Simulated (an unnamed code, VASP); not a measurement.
# Cross-check of EuO between VASP and the unnamed code, part 2 of 2

One calculation is typed for both programs; each brings its own data sets and cutoff. How far apart do they land? The cell is taken from a series of VASP runs on this material, whose earlier steps may have relaxed, scaled or displaced it; both programs get it as it stands.

VASP 6.6.1 and the unnamed code.

So far: Set-up; the unnamed code: relaxation of cell and atoms, PBE.

## 3. VASP: relaxation of cell and atoms, PBE

Level of this step: PBE, spin-polarised from a ferromagnetic start (one magnetic atom a cell); plane waves and PAW (Eu, O) (VASP).

The same cell, functional, mesh and smearing now go to VASP, with its own data sets and cutoff.

Lines of VASP's logs that name or quote its potential files are left out.

INCAR

```
SYSTEM = EuO
PREC = Accurate
ENCUT = 520
EDIFF = 1E-06
NELM = 150
ISMEAR = 0
SIGMA = 0.05
LREAL = .FALSE.
ALGO = Normal
GGA = PE
NBANDS = 23
ISPIN = 2
MAGMOM = 7 0
LASPH = .TRUE.
LMAXMIX = 6
AMIX = 0.2
BMIX = 1E-04
AMIX_MAG = 0.8
BMIX_MAG = 1E-04
LORBIT = 11
LWAVE = .FALSE.
LCHARG = .FALSE.
KPAR = 4
IBRION = 2
NSW = 50
ISIF = 3
EDIFFG = -0.006
```

POSCAR

```
EuO
1.0
    0.0000000000      2.5285058288      2.5285058288
    2.5285058288      0.0000000000      2.5285058288
    2.5285058288      2.5285058288      0.0000000000
Eu O
1 1
Direct
    0.0000000000      0.0000000000      0.0000000000
    0.5000000000      0.5000000000      0.5000000000
```

KPOINTS

```
Automatic mesh
0
Gamma
12 12 12
0 0 0
```

The projector-augmented-wave data sets are Eu and O (PBE family, release 64).

Launch:

```sh
mpirun -np 4 vasp_std
```

Numbers of over 12 decimals in the logs are rounded to 6 here.

The program printed:

```text
[banner, memory and clock lines left out]
running    4 mpi-ranks, on    1 nodes
 distrk:  each k-point on    1 cores,    4 groups
 distr:  one band on    1 cores,    1 groups

 POSCAR found type information on POSCAR EuO
 POSCAR found :  2 types and       2 ions
 LDA part: xc-table for (Slater+PW92), standard interpolation
 POSCAR, INCAR and KPOINTS ok, starting setup
 FFT: planning ... GRIDC
 FFT: planning ... GRID_SOFT
 FFT: planning ... GRID
 WAVECAR not read
 entering main loop
       N       E                     dE             d eps       ncg     rms          rms(c)
DAV:   1     0.139554035525E+03    0.13955E+03   -0.89052E+03  9471   0.475E+03
DAV:   2    -0.398362538657E+01   -0.14354E+03   -0.12500E+03  9181   0.410E+02
DAV:   3    -0.189813907456E+02   -0.14998E+02   -0.14587E+02  9231   0.103E+02
DAV:   4    -0.209811704885E+02   -0.19998E+01   -0.19712E+01 12534   0.228E+01
DAV:   5    -0.210284767569E+02   -0.47306E-01   -0.47283E-01  9889   0.521E+00    0.310E+01
DAV:   6    -0.221856591487E+02   -0.11572E+01   -0.42663E+00 10461   0.341E+01    0.228E+01
DAV:   7    -0.220798684542E+02    0.10579E+00   -0.11089E+00  9933   0.135E+01    0.174E+01
DAV:   8    -0.220545418347E+02    0.25327E-01   -0.17338E-01 11166   0.567E+00    0.133E+01
DAV:   9    -0.220585793239E+02   -0.40375E-02   -0.17480E-01 10215   0.836E+00    0.591E+00
DAV:  10    -0.220385434524E+02    0.20036E-01   -0.14933E-01  9771   0.752E+00    0.828E-01
DAV:  11    -0.220396641665E+02   -0.11207E-02   -0.75718E-03  9869   0.712E-01    0.424E-01
DAV:  12    -0.220395888364E+02    0.75330E-04   -0.63546E-04 12392   0.286E-01    0.448E-01
DAV:  13    -0.220395898648E+02   -0.10283E-05   -0.21531E-05 10841   0.300E-02    0.435E-01
DAV:  14    -0.220395503934E+02    0.39471E-04   -0.11134E-05  8748   0.514E-02    0.383E-01
DAV:  15    -0.220393971301E+02    0.15326E-03   -0.23929E-04  9106   0.214E-01    0.228E-01
DAV:  16    -0.220393868847E+02    0.10245E-04   -0.52304E-05 10761   0.863E-02    0.994E-02
DAV:  17    -0.220393871477E+02   -0.26300E-06   -0.69328E-07  6133   0.532E-03
   1 F= -.22039387E+02 E0= -.22038604E+02  d E =-.220394E+02  mag=     6.9540
 curvature:   0.00 expect dE= 0.000E+00 dE for cont linesearch  0.000E+00
 trial: gam= 0.00000 g(F)=  0.154E-60 g(S)=  0.206E-03 ort = 0.000E+00 (trialstep = 0.100E+01)
 search vector abs. value=  0.206E-03
 bond charge predicted
       N       E                     dE             d eps       ncg     rms          rms(c)
DAV:   1    -0.220508516634E+02   -0.11465E-01   -0.85663E-02  9706   0.353E+00    0.156E+00
DAV:   2    -0.220389223825E+02    0.11929E-01   -0.69833E-02  8626   0.461E+00    0.758E-01
DAV:   3    -0.220393679086E+02   -0.44553E-03   -0.15668E-03 11295   0.639E-01    0.309E-01
DAV:   4    -0.220393698027E+02   -0.18942E-05   -0.54020E-04 11982   0.270E-01    0.116E-01
DAV:   5    -0.220392822676E+02    0.87535E-04   -0.11068E-04 12368   0.737E-02    0.106E-01
DAV:   6    -0.220392533391E+02    0.28929E-04   -0.34711E-05 11444   0.414E-02    0.960E-02
DAV:   7    -0.220392465027E+02    0.68363E-05   -0.14324E-05 12146   0.208E-02    0.847E-02
DAV:   8    -0.220392495924E+02   -0.30896E-05   -0.42138E-05 12394   0.403E-02    0.545E-02
DAV:   9    -0.220392519992E+02   -0.24068E-05   -0.40945E-06  9916   0.315E-02    0.137E-02
DAV:  10    -0.220392523971E+02   -0.39794E-06   -0.12411E-06  7936   0.758E-03
   2 F= -.22039252E+02 E0= -.22038480E+02  d E =0.134751E-03  mag=     6.9557
 trial-energy change:    0.000135  1 .order    0.000064   -0.000206    0.000334
 step:   0.2386(harm=  0.3812)  dis= 0.00000  next Energy=   -22.039411 (dE=-0.236E-04)
 bond charge predicted
       N       E                     dE             d eps       ncg     rms          rms(c)
DAV:   1    -0.220471725162E+02   -0.79205E-02   -0.50200E-02  9760   0.266E+00    0.146E+00
DAV:   2    -0.220398876497E+02    0.72849E-02   -0.68697E-02  7962   0.447E+00    0.902E-01
DAV:   3    -0.220395184867E+02    0.36916E-03   -0.33624E-03  8969   0.117E+00    0.246E-01
DAV:   4    -0.220394742600E+02    0.44227E-04   -0.10594E-03 10418   0.548E-01    0.113E-01
DAV:   5    -0.220394297379E+02    0.44522E-04   -0.14894E-04 11725   0.961E-02    0.116E-01
DAV:   6    -0.220394268276E+02    0.29103E-05   -0.24347E-06  8393   0.113E-02    0.102E-01
DAV:   7    -0.220393878214E+02    0.39006E-04   -0.42822E-05 11510   0.468E-02    0.822E-02
DAV:   8    -0.220393795838E+02    0.82376E-05   -0.14002E-05 11757   0.240E-02    0.908E-02
DAV:   9    -0.220393791867E+02    0.39713E-06   -0.19807E-05 11389   0.332E-02    0.850E-02
DAV:  10    -0.220393812435E+02   -0.20569E-05   -0.37387E-06  9653   0.211E-02    0.275E-02
DAV:  11    -0.220393815043E+02   -0.26084E-06   -0.11821E-06  5873   0.899E-03
   3 F= -.22039382E+02 E0= -.22038602E+02  d E =0.564335E-05  mag=     6.9543
 curvature:  -0.18 expect dE=-0.458E-06 dE for cont linesearch -0.458E-06
 trial: gam= 0.00000 g(F)=  0.244E-60 g(S)=  0.254E-05 ort =-0.228E-04 (trialstep = 0.848E+00)
 search vector abs. value=  0.254E-05
 reached required accuracy - stopping structural energy minimisation
```

Parts of OUTCAR (step 3):

```text
ion  position               nearest neighbor table
   1  0.000  0.000  0.000-   2 2.53   2 2.53   2 2.53   2 2.53   2 2.53   2 2.53
   2  0.500  0.500  0.500-   1 2.53   1 2.53   1 2.53   1 2.53   1 2.53   1 2.53

  LATTYP: Found a face centered cubic cell.
 ALAT       =     5.0570116576

 Subroutine GETGRP returns: Found 48 space group operations
 (whereof 48 operations were pure point group operations)

The static configuration has the point symmetry O_h .

 Found     72 irreducible k-points:

   k-points           NKPTS =     72   k-points in BZ     NKDIM =     72   number of bands    NBANDS=     23

   dimension x,y,z NGX =    28 NGY =   28 NGZ =   28
   dimension x,y,z NGXF=    56 NGYF=   56 NGZF=   56

   ENCUT  =  520.0 eV  38.22 Ry    6.18 a.u.   6.65  6.65  6.65*2*pi/ulx,y,z

   NELECT =      23.0000    total number of electrons

 k-points in reciprocal lattice and weights: Automatic mesh
   0.00000000  0.00000000  0.00000000       0.001
   0.08333333  0.00000000  0.00000000       0.005
   0.16666667  0.00000000  0.00000000       0.005
   0.25000000  0.00000000  0.00000000       0.005
   0.33333333  0.00000000  0.00000000       0.005
   0.41666667  0.00000000  0.00000000       0.005
   0.50000000  0.00000000  0.00000000       0.002
   0.08333333  0.08333333  0.00000000       0.003
   0.16666667  0.08333333  0.00000000       0.014
[...]
-0.33333333  0.50000000  0.16666667       0.007
  -0.25000000  0.50000000  0.25000000       0.003

 average (electrostatic) potential at core
       1 -37.9510       2 -71.2408

 E-fermi :   5.0281

 spin component 1
 k-point     1 :       0.0000    0.0000    0.0000
  band No.  band energies     occupation
    ...
      9       4.3297      1.00000
     10       4.7797      1.00000
     11       4.7797      1.00000
     12       4.7797      1.00000
     13       4.8329      1.00000
     14       5.1147      0.00718
     15       5.1147      0.00718
     16       5.1147      0.00718
     17       6.6262      0.00000
     18       6.6262      0.00000
    ...

 k-point     2 :       0.0833    0.0000    0.0000
  band No.  band energies     occupation
    ...
      9       4.3181      1.00000
     10       4.7473      1.00000
     11       4.7473      1.00000
     12       4.7803      1.00000
     13       4.9637      0.96575
     14       5.0609      0.17678
     15       5.0609      0.17678
     16       5.2916      0.00000
     17       6.6572      0.00000
     18       6.8060      0.00000
    ...

 k-point     3 :       0.1667    0.0000    0.0000
  band No.  band energies     occupation
    ...
     11       4.6766      1.00000
     12       4.7820      1.00000
     13       4.8863      0.99997
     14       4.9518      0.98462
     15       4.9518      0.98462
     16       6.1669      0.00000
     17       6.7476      0.00000
     18       7.2885      0.00000
     19       7.2885      0.00000
     20       9.8496      0.00000
    ...

 k-point     4 :       0.2500    0.0000    0.0000
  band No.  band energies     occupation
    ...
     11       4.6061      1.00000
     12       4.7843      1.00000
     13       4.8071      1.00000
     14       4.8538      1.00000
     15       4.8538      1.00000
     16       6.8850      0.00000
     17       7.3506      0.00000
     18       7.9660      0.00000
     19       7.9660      0.00000
     20      10.7158      0.00000
    ...

 k-point     5 :       0.3333    0.0000    0.0000
  band No.  band energies     occupation
    ...
     11       4.5532      1.00000
     12       4.7658      1.00000
     13       4.7866      1.00000
     14       4.7880      1.00000
     15       4.7880      1.00000
     16       7.0781      0.00000
     17       8.5865      0.00000
     18       8.7022      0.00000
     19       8.7022      0.00000
     20      11.6732      0.00000
    ...

 k-point     6 :       0.4167    0.0000    0.0000
  band No.  band energies     occupation
    ...
     11       4.5218      1.00000
     12       4.7522      1.00000
     13       4.7522      1.00000
     14       4.7533      1.00000
     15       4.7883      1.00000
     16       7.2633      0.00000
     17       9.2977      0.00000
     18       9.2977      0.00000
     19       9.6217      0.00000
     20      12.5705      0.00000
    ...

  Total       -0.0059195     -0.0059195     -0.0059195     -0.0000000      0.0000000     -0.0000000
  in kB       -0.2930713     -0.2930713     -0.2930713     -0.0000000      0.0000000     -0.0000000
  external PRESSURE =      -0.2930713 kB  Pullay stress =       0.0000000 kB

  energy-cutoff  :      520.00
  volume of cell :       32.36
      direct lattice vectors                 reciprocal lattice vectors
    -0.000000000  2.529281815  2.529281815    -0.197684575  0.197684575  0.197684575
     2.529281815  0.000000000  2.529281815     0.197684575 -0.197684575  0.197684575
     2.529281815  2.529281815  0.000000000     0.197684575  0.197684575 -0.197684575

 POSITION                                       TOTAL-FORCE (eV/Angst)
 -----------------------------------------------------------------------------------
     -0.00000      0.00000      0.00000         0.000000      0.000000      0.000000
      2.52928      2.52928      2.52928         0.000000     -0.000000     -0.000000
 -----------------------------------------------------------------------------------
    total drift:                                0.000000      0.000000      0.000000

  FREE ENERGIE OF THE ION-ELECTRON SYSTEM (eV)
  ---------------------------------------------------
  free  energy   TOTEN  =       -22.0393815043 eV

  energy  without entropy=      -22.0378220638  energy(sigma->0) =      -22.03860178

 reached required accuracy - stopping structural energy minimisation

 total charge
# of ion       s       p       d       f       tot
--------------------------------------------------
    1        2.033   5.769   0.429   6.601  14.831
    2        1.556   3.410   0.000   0.000   4.966
--------------------------------------------------
tot          3.589   9.179   0.429   6.601  19.797

 magnetization (x)
# of ion       s       p       d       f       tot
--------------------------------------------------
    1       -0.012  -0.105   0.152   6.542   6.577
    2       -0.004  -0.093   0.000   0.000  -0.097
--------------------------------------------------
tot         -0.016  -0.198   0.152   6.542   6.480

[... 6 further parts left out ...]
```

CONTCAR:

```
EuO
   1.00000000000000
    -0.0000000000000000    2.5292818149237366    2.5292818149237366
     2.5292818149237366    0.0000000000000000    2.5292818149237366
     2.5292818149237366    2.5292818149237366    0.0000000000000000
  Eu              O
     1     1
Direct
     0.0000000000000000    0.0000000000000000    0.0000000000000000
     0.5000000000000000    0.5000000000000000    0.5000000000000000
```

Without U or exact exchange, f electrons of an open shell come out too delocalised. Oxides and halides of Eu are often magnetic insulators, and a metal at this level, without U or exact exchange, may be an artefact.

## 4. Side by side

Known differences besides the potentials themselves: both relaxations stop at a tolerance, which leaves soft axes loose, and VASP keeps its plane-wave basis; the cutoff is 420 eV in the unnamed code and 520 eV in VASP; the unnamed code adds a Pulay correction to the stress that steers its cell, VASP none; site moments are counted in spheres of each program's own size. Total energies have different zeros and are not compared.

Compared:

```csv
quantity,unnamed code,VASP,difference
volume (Å³),32.43,32.36,+0.22 %
"edge a after relaxation, in the typed setting (Å)",3.579,3.577,+0.07 %
total moment (μB),6.96,6.95,+0.01
moment on Eu1 (μB),6.58,6.58,+0.01
moment on O2 (μB),-0.08,-0.10,+0.02
```

VASP's last cycles still show a density residual of 3e-03, so its state may not be settled. The walks stopped with 0.01 GPa left in the unnamed code and -0.03 GPa in VASP; each walk ends within a tolerance, so the volume difference is uncertain by about these residues over the bulk modulus, most in soft cells.

## 5. VASP: relaxation of cell and atoms, PBEsol, DFT+U

The relaxed volume is the usual yardstick between codes: its relative difference is about their pressure difference at one cell divided by the bulk modulus. The cell compared in this pair holds 32.62 Å³, against 32.33 Å³ for the pair before.

INCAR, as its differences from that of step 3:

```diff
@@ -9,3 +9,3 @@
 ALGO = Normal
-GGA = PE
+GGA = PS
 NBANDS = 23
@@ -13,2 +13,8 @@
 MAGMOM = 7 0
+LDAU = .TRUE.
+LDAUTYPE = 2
+LDAUL = 3 -1
+LDAUU = 6 0
+LDAUJ = 0 0
+LDAUPRINT = 1
 LASPH = .TRUE.
```

POSCAR

```
EuO
1.0
    0.0000000000      2.5359880752      2.5359880752
    2.5359880752      0.0000000000      2.5359880752
    2.5359880752      2.5359880752      0.0000000000
Eu O
1 1
Direct
    0.0000000000      0.0000000000      0.0000000000
    0.5000000000      0.5000000000      0.5000000000
```

KPOINTS is that of step 3.

Launch:

```sh
mpirun -np 4 vasp_std
```

The program printed:

```text
[banner, memory and clock lines left out]
running    4 mpi-ranks, on    1 nodes
[...]
|                                                                             |
|               ----> ADVICE to this user running VASP <----                  |
|                                                                             |
|     You enforced a specific xc type in the INCAR file but a different       |
|     [... a line on the potential file left out ...]
|     I HOPE YOU KNOW WHAT YOU ARE DOING!                                     |
|                                                                             |

 LDA part: xc-table for (Slater+PW92), standard interpolation
 POSCAR, INCAR and KPOINTS ok, starting setup
[...]
entering main loop
       N       E                     dE             d eps       ncg     rms          rms(c)
DAV:   1     0.150192433902E+03    0.15019E+03   -0.88429E+03  9378   0.481E+03
DAV:   2     0.889849747293E+00   -0.14930E+03   -0.12972E+03  9247   0.444E+02
DAV:   3    -0.147532765671E+02   -0.15643E+02   -0.15306E+02  9266   0.107E+02
DAV:   4    -0.169533053116E+02   -0.22000E+01   -0.21808E+01 12667   0.231E+01
[...]
DAV:  15    -0.217649534808E+02    0.12803E-04   -0.10780E-05  9768   0.443E-02    0.133E-01
DAV:  16    -0.217649506622E+02    0.28185E-05   -0.39382E-06 10167   0.306E-02    0.547E-02
DAV:  17    -0.217649506317E+02    0.30490E-07   -0.17479E-06  7022   0.179E-02
   1 F= -.21764951E+02 E0= -.21764851E+02  d E =-.217650E+02  mag=     7.0000
[...]
reached required accuracy - stopping structural energy minimisation
```

Parts of OUTCAR (step 5):

```text
  Total       -0.0103185     -0.0103185     -0.0103185      0.0000000     -0.0000000      0.0000000
  in kB       -0.5068214     -0.5068214     -0.5068214      0.0000000     -0.0000000      0.0000000
  external PRESSURE =      -0.5068214 kB  Pullay stress =       0.0000000 kB

 POSITION                                       TOTAL-FORCE (eV/Angst)
 -----------------------------------------------------------------------------------
      0.00000      0.00000      0.00000         0.000000      0.000000      0.000000
      2.53599      2.53599      2.53599         0.000000      0.000000     -0.000000
 -----------------------------------------------------------------------------------
    total drift:                                0.000000      0.000000      0.000000

  FREE ENERGIE OF THE ION-ELECTRON SYSTEM (eV)
  ---------------------------------------------------
  free  energy   TOTEN  =       -21.7649506317 eV

  energy  without entropy=      -21.7647506684  energy(sigma->0) =      -21.76485065

 magnetization (x)
# of ion       s       p       d       f       tot
--------------------------------------------------
    1       -0.011  -0.099   0.085   6.754   6.728
    2       -0.006  -0.099   0.000   0.000  -0.105
--------------------------------------------------
tot         -0.017  -0.198   0.085   6.754   6.624

[... 2 parts as in an earlier step ...]

[... 2 further parts left out ...]
[key lines of the parts left out:]
E-fermi :   3.7931
```

## 6. The unnamed code: relaxation of cell and atoms, PBEsol, DFT+U

The same cell, functional, mesh and smearing now go to the unnamed code, which takes its cutoff from its data sets.

The cell is taken from a series of VASP runs on this material, whose earlier steps may have relaxed, scaled or displaced it; both programs get it as it stands.

input.yaml

```yaml
crystal:
  lattice:
    - [0.0, 2.5359880752, 2.5359880752]
    - [2.5359880752, 0.0, 2.5359880752]
    - [2.5359880752, 2.5359880752, 0.0]
  atoms:
    - { symbol: Eu, position: [0.0, 0.0, 0.0], spin: 7.0 }
    - { symbol: O, position: [0.5, 0.5, 0.5] }
hamiltonian:
  xc: pbesol
  pseudopotentials: { kind: paw }
  hubbard: { sites: [{ species: Eu, l: f, u_eff: 6.0 }] }
magnetization:
  spin_polarized: true
kpoints:
  mp_grid: { grid: [12, 12, 12] }
scf:
  occupations: { method: gaussian, width: 0.05 }
relax:
  f_tol: 0.01
  max_steps: 60
  cell: { stress_tol: 0.05 }
output:
  forces: true
  stress: true
```

Launch:

```sh
dft run input.yaml --threads 4 --pin off --max-ram 9216MiB --backend cpu --events-out ev --progress --plain --runs-dir out
```

The program printed:

```text
Eu: projections on atomic orbitals take those of the free atom [Kr 4d10] 4f7 5s2 5p6 5d0 6s2, of charge +0.00 (hamiltonian.pseudopotentials.projection_atoms); the dataset's partial waves leave at most 1.0e-3 of an orbital's norm unspanned inside its sphere
[...]
-0.000000      -0.000000       0.022065
  P = ⅓ Tr σ = 0.0221 GPa (0.221 kbar)
--- Relaxed structure (3 steps of the walk, 3 accepted, 1 SCFs on fresh bases) ---
[...]
cell:  # Å, volume = 32.8397 Å³
    - [0, 2.541694, 2.541694]
    - [2.541694, 0, 2.541694]
    - [2.541694, 2.541694, 0]
  atoms:
    - { symbol: Eu, position: [0, 0, 0] }
    - { symbol: O, position: [0.500000, 0.500000, 0.500000] }
[key lines of the parts left out:]
SCF converged after 7 iterations
Magnetization: 7.0000 μB (15.0000 up, 8.0000 down)
Free energy (F): -9227.998957 eV
Fermi energy:    13.146187 eV
```

Run time: 9.7 s. Hardware: 4 threads of Arm Neoverse V1, shared host; peak memory 0.48 GiB.

## 7. Differences

What differs besides the data sets and the points named for the pairs above, as far as they apply: U acts on the PAW sphere in VASP and on atomic orbitals in the unnamed code, so only states and trends compare; the unnamed code makes its cores anew for this functional, VASP keeps those of its PBE data sets. Total energies have different zeros and are not compared.

Compared:

```csv
quantity,unnamed code,VASP,difference
volume (Å³),32.84,32.62,+0.68 %
"edge a after relaxation, in the typed setting (Å)",3.595,3.586,+0.23 %
total moment (μB),7.00,7.00,0.00
moment on Eu1 (μB),6.73,6.73,0.00
moment on O2 (μB),-0.09,-0.10,+0.01
```

The walks stopped with 0.02 GPa left in the unnamed code and -0.05 GPa in VASP; each walk ends within a tolerance, so the volume difference is uncertain by about these residues over the bulk modulus, most in soft cells.

## 8. Summary of results

| Quantity | Value |
| --- | --- |
| difference in volume (relaxation of cell and atoms, PBE) | 0.22 % |
| difference in volume (relaxation of cell and atoms, PBEsol, DFT+U) | 0.68 % |

In words: The difference in volume is 0.68 % (relaxation of cell and atoms, PBEsol, DFT+U). How closely two codes agree says nothing of how well the functional describes the real material.

[Lines on the potential files, build, host, timing and source positions are cut from VASP's logs without a mark.]

[Logs are printed without paths, hosts, clocks, repeated set-up lines and the standing remarks that a program may print on its own settings, such as how far it seeks lower states.]

[Hosts, paths, dates, database ids (printed as entryN), source tags and the programs' standing remarks are cut or masked in the printed files.]
